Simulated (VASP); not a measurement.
# EuCd2Sb2: electronic free energy of the static lattice less the lowest against volume, fitted and tested on a withheld row

System: EuCd2Sb2, 1 Eu, 2 Cd and 2 Sb in the cell, space group P-3m1. From the study “A VASP study of EuCd2Sb2 (r2SCAN + rVV10 + U): structure first, properties next”.

Method: r2SCAN with rVV10, DFT+U (Eu f 6 eV), spin-polarised from a ferromagnetic start; plane waves and PAW (Eu, Cd, Sb) (VASP 6.6.1). Settings shared by all rows: PAW datasets (Eu, Cd, Sb), PAW release PBE 64, 6×6×3 k-mesh, ENCUT 450 eV, ISMEAR 1, SIGMA 0.2 eV, starting moments 6.668 -0.009 -0.009 -0.026 -0.026 μB. The run is spin-polarised, with a total moment of 7.00 μB a cell. Semilocal functionals usually underestimate gaps. Only the typed magnetic starts were tried, so the magnetic ground state may differ and with it the other results. Only ferromagnetic starts were used, while the crystal orders antiferromagnetically, so what depends on the order belongs to another state. No search among competing phases was made, and a listed structure need not be the one stable at ambient conditions. All values are for a static lattice at zero temperature.

Each row is one run; the cell is scaled evenly and the fractional positions agree within 0.0002.

Computed values, one withheld:

```csv
volume (Å³/atom),electronic free energy of the static lattice less the lowest (meV/atom)
28.003,19.91
28.599,8.83
29.195,2.39
29.791,0.00
30.386,1.20
30.982,?
31.578,13.20
```

Q: What electronic free energy of the static lattice less the lowest should the row at volume = 30.982 Å³/atom hold? Fit a suitable law to the other rows.

**Law.** Energy against volume follows the Birch–Murnaghan form, which is a polynomial in the Eulerian strain: third order, a cubic in t = (V/29.791)^(−2/3) − 1. In symbols, E = c0 + c1 t + c2 t² + c3 t³, with electronic free energy of the static lattice less the lowest in meV/atom.

**Fit.** Least squares on 6 rows gives c0 = -0.024269, c1 = 37.9403, c2 = 10211.6 and c3 = 2738.79.

```csv
volume (Å³/atom),t,computed,fit,computed − fit
28.003,0.042126,19.91,19.901,0.009
28.599,0.027597,8.83,8.857,-0.027
29.195,0.013564,2.39,2.376,0.014
29.791,0,0.00,-0.024,0.024
30.386,-0.013097,1.20,1.224,-0.024
31.578,-0.038092,13.20,13.196,0.004
```

The slope vanishes at t = -0.001859, so the minimum lies at V = 29.791 × (1 + t)^(−3/2) = 29.87 Å³/atom. There B = V d²E/dV² = (4/9)(1 + t)² (d²E/dt²) / V = 48.4 GPa.

Shape and fractional positions are held, so this modulus can lie above that of a cell free to relax.

**Prediction.** At volume = 30.982 Å³/atom, t = -0.025795, so the law predicts 5.745 meV/atom. The computed value is 5.75 meV/atom, within one unit of its last digit of the prediction. The row lies between fitted rows, so this is an interpolation. The miss is of the size of the rounding of the printed values.

Measured cost of this study's runs, whether or not they are used above (VASP, SCF, r2SCAN+U+rVV10, spin-polarised, EuCd2Sb2, 5 atoms, k-mesh 6×6×3, cutoff 450 eV): 7 runs, 2.3 to 2.9 min each, on 4 MPI ranks of Intel Xeon 6975P-C (Granite Rapids), shared host.

[Lines on the potential files, build, host, timing and source positions are cut from VASP's logs without a mark.]

[Logs are printed without paths, hosts, clocks, repeated set-up lines and the standing remarks that a program may print on its own settings, such as how far it seeks lower states.]

[Hosts, paths, dates, database ids (printed as entryN), source tags and the programs' standing remarks are cut or masked in the printed files.]

[A measured line is paired with the nearest computed mode of its activity, which favours agreement.]

[In band tables of VASP the shares of atoms and orbitals are scaled to a sum of 1 inside the atoms' spheres.]
